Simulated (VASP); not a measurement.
# SnF2: NMR shieldings, part 3 of 3

What are the shielding tensors of SnF2? The cell has space group P2_12_12_1. The start is a cell from a database of measured crystal structures.

VASP 6.6.1, plane waves and PAW; the level of theory is named at each step.

So far. Step 2 (Ground state): The cell has a gap of 2.79 eV on this mesh and a pressure of +3.3 GPa, which holds the misfit of the given cell and coordinates with this functional, and any error of cutoff, mesh and data sets. Spin-orbit coupling is left out, which can shift or reorder these edges. Forces of up to 3.2 eV/Å remain in these settings, so the given coordinates are far from this level's minimum.

### 3. Shielding tensors (continued)

Level of this step: chemical shifts by linear response (GIPAW), LDA; plane waves and PAW (Sn_d, F) (VASP).

OUTCAR, selected parts (step 3):

```text
 Found     48 irreducible k-points:

   k-points           NKPTS =     48   k-points in BZ     NKDIM =     48   number of bands    NBANDS=     69

   NELECT =     112.0000    total number of electrons

  Total        8.3382187      3.1249706      2.0227849      0.0000000      0.0000000      0.0000000
  in kB       61.4618321     23.0344661     14.9101471      0.0000000      0.0000000      0.0000000
  external PRESSURE =      33.1354818 kB  Pullay stress =       0.0000000 kB

 POSITION                                       TOTAL-FORCE (eV/Angst)
 -----------------------------------------------------------------------------------
      3.62194      2.68780      3.13675         1.996650     -2.099233     -1.340260
      3.86141      2.45140      7.37560        -1.996650      2.099233     -1.340260
      1.12749      5.02100      5.34095         1.996650      2.099233      1.340260
      1.36696      0.11820      1.10210        -1.996650     -2.099233      1.340260
      3.10310      3.60772      0.97494        -0.299641      0.019658      0.179271
      4.38025      1.53148      5.21379         0.299641     -0.019658      0.179271
      0.60865      4.10108      7.50276        -0.299641     -0.019658     -0.179271
      1.88580      1.03812      3.26391         0.299641      0.019658     -0.179271
      2.28991      3.40729      4.27276        -1.848377      1.053844      1.447887
      0.20454      1.73191      0.03391         1.848377     -1.053844      1.447887
      4.78436      4.30151      4.20494        -1.848377     -1.053844     -1.447887
      2.69899      0.83769      8.44379         1.848377      1.053844     -1.447887
 -----------------------------------------------------------------------------------
    total drift:                                0.000000      0.000001      0.000000

 Electric field gradients after diagonalization (V/A^2)
 (convention: |V_zz| > |V_xx| > |V_yy|)
----------------------------------------------------------------------
 ion       V_xx      V_yy      V_zz     asymmetry (V_yy - V_xx)/ V_zz
----------------------------------------------------------------------
   1     163.243   133.080  -296.324       0.102
   2     163.243   133.080  -296.324       0.102
   3     163.243   133.080  -296.324       0.102
   4     163.243   133.080  -296.324       0.102
   5      44.109     3.716   -47.825       0.845
   6      44.109     3.716   -47.825       0.845
   7      44.109     3.716   -47.825       0.845
   8      44.109     3.716   -47.825       0.845
   9     -64.436   -39.409   103.844       0.241
  10     -64.436   -39.409   103.844       0.241
  11     -64.436   -39.409   103.844       0.241
  12     -64.436   -39.409   103.844       0.241
----------------------------------------------------------------------

  ORBITAL MAGNETIC SUSCEPTIBILITY, excluding core contribution
 -------------------------------------------------------------
  Approximate magnetic susceptibility, pGv (10^-6 cm^3/mole)
     1        -87.423189          0.000000          0.000000
     2          0.000000        -85.808477          0.000000
     3          0.000000          0.000000        -97.574246
 -------------------------------------------------------------
  Approximate magnetic susceptibility, vGv (10^-6 cm^3/mole)
     1        -83.581121          0.000000          0.000000
     2          0.000000        -82.117488          0.000000
     3          0.000000          0.000000        -91.308377

  CSA tensor (J. Mason, Solid State Nucl. Magn. Reson. 2, 285 (1993))
  for chemical shielding  (including the isotropic core contribution)

  BDIR labels direction of applied magnetic field (i.e. B0)
  For BDIR==1, B0 along x-axis, etc.
  Induced field listed along cartesian directions for each BDIR
 ------------------------------------------------------------------------------------------
                 EXCLUDING G=0 CONTRIBUTION              INCLUDING G=0 CONTRIBUTION
 ------------------------------------------------------------------------------------------
  ion  BDIR            X           Y           Z                X           Y           Z
          (   iso_shield        span        skew ) (   iso_shield        span        skew )
 ------------------------------------------------------------------------------------------
    1     1    3568.2440   -187.6534   -288.1888        3575.7500   -187.6534   -288.1888
          2    -236.1612   3305.6965     97.7731        -236.1612   3313.0991     97.7731
          3    -296.8069     74.1395   3542.6202        -296.8069     74.1395   3550.7759
          (    3472.1869    756.8526      0.5716 ) (    3479.8750    757.0880      0.5709 )

    2     1    3568.2440   -187.6534    288.1888        3575.7500   -187.6534    288.1888
          2    -236.1612   3305.6965    -97.7731        -236.1612   3313.0991    -97.7731
          3     296.8069    -74.1395   3542.6202         296.8069    -74.1395   3550.7759
          (    3472.1869    756.8526      0.5716 ) (    3479.8750    757.0880      0.5709 )

    3     1    3568.2440    187.6534    288.1888        3575.7500    187.6534    288.1888
          2     236.1612   3305.6965     97.7731         236.1612   3313.0991     97.7731
          3     296.8069     74.1395   3542.6202         296.8069     74.1395   3550.7759
          (    3472.1869    756.8526      0.5716 ) (    3479.8750    757.0880      0.5709 )

    4     1    3568.2440    187.6534   -288.1888        3575.7500    187.6534   -288.1888
          2     236.1612   3305.6965    -97.7731         236.1612   3313.0991    -97.7731
          3    -296.8069    -74.1395   3542.6202        -296.8069    -74.1395   3550.7759
          (    3472.1869    756.8526      0.5716 ) (    3479.8750    757.0880      0.5709 )

    5     1      58.0200    -50.3683     -6.0575          65.5260    -50.3683     -6.0575
          2     -67.6768     68.9956    -14.0005         -67.6768     76.3983    -14.0005
          3      22.7262    -34.8912    100.9521          22.7262    -34.8912    109.1078
          (      75.9892    135.0879     -0.2378 ) (      83.6773    135.2800     -0.2431 )

    6     1      58.0200    -50.3683      6.0575          65.5260    -50.3683      6.0575
          2     -67.6768     68.9956     14.0005         -67.6768     76.3983     14.0005
          3     -22.7262     34.8912    100.9521         -22.7262     34.8912    109.1078
          (      75.9892    135.0879     -0.2378 ) (      83.6773    135.2800     -0.2431 )

    7     1      58.0200     50.3683      6.0575          65.5260     50.3683      6.0575
          2      67.6768     68.9956    -14.0005          67.6768     76.3983    -14.0005
          3     -22.7262    -34.8912    100.9521         -22.7262    -34.8912    109.1078
          (      75.9892    135.0879     -0.2378 ) (      83.6773    135.2800     -0.2431 )

    8     1      58.0200     50.3683     -6.0575          65.5260     50.3683     -6.0575
          2      67.6768     68.9956     14.0005          67.6768     76.3983     14.0005
          3      22.7262     34.8912    100.9521          22.7262     34.8912    109.1078
          (      75.9892    135.0879     -0.2378 ) (      83.6773    135.2800     -0.2431 )

    9     1     173.9032    -32.2396    -71.6560         181.4092    -32.2396    -71.6560
          2     -49.6154    181.5827     77.9686         -49.6154    188.9854     77.9686
          3     -83.9849     79.8356    153.8524         -83.9849     79.8356    162.0081
          (     169.7794    231.0416      0.4284 ) (     177.4676    230.8428      0.4318 )

   10     1     173.9032    -32.2396     71.6560         181.4092    -32.2396     71.6560
          2     -49.6154    181.5827    -77.9686         -49.6154    188.9854    -77.9686
          3      83.9849    -79.8356    153.8524          83.9849    -79.8356    162.0081
          (     169.7794    231.0416      0.4284 ) (     177.4676    230.8428      0.4318 )

   11     1     173.9032     32.2396     71.6560         181.4092     32.2396     71.6560
          2      49.6154    181.5827     77.9686          49.6154    188.9854     77.9686
          3      83.9849     79.8356    153.8524          83.9849     79.8356    162.0081
          (     169.7794    231.0416      0.4284 ) (     177.4676    230.8428      0.4318 )

   12     1     173.9032     32.2396    -71.6560         181.4092     32.2396    -71.6560
          2      49.6154    181.5827    -77.9686          49.6154    188.9854    -77.9686
          3     -83.9849    -79.8356    153.8524         -83.9849    -79.8356    162.0081
          (     169.7794    231.0416      0.4284 ) (     177.4676    230.8428      0.4318 )
 ------------------------------------------------------------------------------------------

[... 7 parts as in an earlier step ...]

[... 2 further parts left out ...]
```

The atoms bear forces, and field gradients depend strongly on their positions. Spin-orbit coupling is left out, which changes shieldings on and beside heavy atoms by much.

This step gave:

| Item | Value |
| --- | --- |
| free energy (TOTEN) | -61.2795 eV |
| Fermi energy | 2.349 eV |
| pressure | 3.314 GPa |
| gap on the k-mesh | 2.785 eV |
| least direct gap on the k-mesh | 3.215 eV |

Valence and core; the G = 0 term is that of a spherical sample. NMR shielding, by row:

```
atom  isotropic shielding (ppm)  span (ppm)     skew  isotropic shielding without the G = 0 term (ppm)
 Sn1                       3480       757.1   0.5709                                              3472
 Sn2                       3480       757.1   0.5709                                              3472
 Sn3                       3480       757.1   0.5709                                              3472
 Sn4                       3480       757.1   0.5709                                              3472
  F5                      83.68       135.3  -0.2431                                             75.99
  F6                      83.68       135.3  -0.2431                                             75.99
  F7                      83.68       135.3  -0.2431                                             75.99
  F8                      83.68       135.3  -0.2431                                             75.99
  F9                      177.5       230.8   0.4318                                             169.8
 F10                      177.5       230.8   0.4318                                             169.8
 F11                      177.5       230.8   0.4318                                             169.8
 F12                      177.5       230.8   0.4318                                             169.8
```

Ordered as |Vzz| ≥ |Vxx| ≥ |Vyy|, the program's way. Electric field gradients, by row:

```
atom  Vxx (V/Å²)  Vyy (V/Å²)  Vzz (V/Å²)  asymmetry
 Sn1       163.2       133.1      -296.3      0.102
 Sn2       163.2       133.1      -296.3      0.102
 Sn3       163.2       133.1      -296.3      0.102
 Sn4       163.2       133.1      -296.3      0.102
  F5       44.11       3.716      -47.83      0.845
  F6       44.11       3.716      -47.83      0.845
  F7       44.11       3.716      -47.83      0.845
  F8       44.11       3.716      -47.83      0.845
  F9      -64.44      -39.41       103.8      0.241
 F10      -64.44      -39.41       103.8      0.241
 F11      -64.44      -39.41       103.8      0.241
 F12      -64.44      -39.41       103.8      0.241
```

### 4. Outcome

```yaml
sn_isotropic_shielding: 3479.9 ppm
f_isotropic_shielding: 83.7, 177.5 ppm
```

In words: At LDA the isotropic shieldings are Sn 3479.9 ppm; F 83.7, 177.5 ppm. The widest tensor is that of Sn1, with a span (largest less smallest principal value) of 757 ppm. The largest field gradient is Vzz = -296 V/Å² at Sn1. Shifts were not obtained, since a shift is the shielding of a reference compound, computed alike, less these values; differences between sites of one element need no reference, and the more shielded site has the lower shift. The G = 0 term is the part set by the sample's shape, taken here for a sphere. Spin-orbit effects on the shifts of and near heavy atoms are left out. No finer mesh was run, so convergence in it isn't shown. The cell has space group P2_12_12_1. The given cell is kept, although it stands at +3.3 GPa at LDA and ENCUT = 520 eV, which holds the mismatch of the given cell with this functional, any error of the entry itself and any basis-set error. The atoms weren't relaxed and carry forces of up to 3.2 eV/Å at LDA in the first shielding run, so the numbers belong to the given coordinates, and a relaxation would change them. So large a force or stress means that the given cell is far from the equilibrium of this level, whether by faulty coordinates, another magnetic state or phase, or the functional; the values can't be taken for those of the compound at rest.

Run times and hardware (VASP, LDA, SnF2, 12 atoms, cutoff 520 eV), all on 4 MPI ranks of AMD EPYC 9R45 (Zen 5), shared host:

| run | k-mesh | wall time |
| --- | --- | --- |
| SCF | 4×4×3 | 47 s |
| NMR shieldings and field gradients | 6×6×4 | 65 min |

[Lines on the potential files, build, host, timing and source positions are cut from VASP's logs without a mark.]

[Logs are printed without paths, hosts, clocks, repeated set-up lines and the standing remarks that a program may print on its own settings, such as how far it seeks lower states.]

[Hosts, paths, dates, database ids (printed as entryN), source tags and the programs' standing remarks are cut or masked in the printed files.]
